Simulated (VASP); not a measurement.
**PrZn: single point with r2SCAN**

Crystal: PrZn.

```
CELL_PARAMETERS angstrom
3.69200 0.00000 0.00000
0.00000 3.69200 0.00000
0.00000 0.00000 3.69200
ATOMIC_POSITIONS crystal
Pr 0.00000 0.00000 0.00000
Zn 0.50000 0.50000 0.50000
```

```yaml
Program: VASP 6.6.1
Task: single point
Functional: r2SCAN
Potentials_or_basis: VASP PAW PBE potentials, release 64 (Pr, Zn)
Cutoff: 900 eV
k_mesh: 18 × 18 × 18
Occupations: fermi-dirac, width 0.05 eV
Spin: collinear spin, ferromagnetic start
Starting_moments: "[2.0, 0.0] μB"
```

- Pressure: 0.1 GPa
- Band gap on the k mesh: none (metal or under the smearing width)
- Net moment: 2.72 μB per cell
- Site moments: Pr +2.18; Zn +0.02 μB
- Valence electrons inside the program's atomic spheres: Pr 10.05; Zn 10.79

Levels at points of the mesh, in eV from the Fermi level:
Spin up:
| k point | band 11 | band 12 | band 13 | band 14 | band 15 | band 16 | band 17 | band 18 |
| --- | --- | --- | --- | --- | --- | --- | --- | --- |
| (0.00, 0.00, 0.00) | -0.70 | -0.40 | -0.40 | 0.00 | 0.00 | 0.00 | 1.51 | 1.52 |
| (0.50, 0.00, 0.00) | -2.99 | -0.72 | -0.03 | 0.14 | 0.18 | 0.19 | 1.30 | 1.34 |
| (0.50, 0.50, 0.00) | -0.87 | -0.12 | -0.12 | 0.25 | 0.29 | 0.31 | 0.31 | 1.77 |
| (0.50, 0.50, 0.50) | -2.24 | -2.24 | -2.01 | 0.02 | 0.02 | 0.02 | 0.47 | 1.73 |
Spin down:
```tsv
k point	band 8	band 9	band 10	band 11	band 12	band 13	band 14	band 15
(0.00, 0.00, 0.00)	-7.19	-7.19	-6.38	0.49	0.49	2.25	2.25	2.25
(0.50, 0.00, 0.00)	-7.17	-7.16	-3.54	-2.40	1.16	1.81	1.81	1.98
(0.50, 0.50, 0.00)	-7.26	-7.06	-4.21	0.57	0.57	1.26	2.52	2.69
(0.50, 0.50, 0.50)	-7.06	-7.06	-1.90	-1.90	-1.90	-1.27	2.48	2.48
```

Wall time 35 min on 1 thread of Intel(R) Xeon(R) 6975P-C (Granite Rapids) (shared host), peak memory 1 GiB.

Caveat: the magnetic or orbital state may not be the lowest; the PAW data sets were made with another functional, which shifts forces and pressure a little; spin-orbit coupling is left out, which moves the levels of the heavy elements; without U or exact exchange the f levels are misplaced, which can shift volumes. The state reached can hang on the start; a lower one may exist.
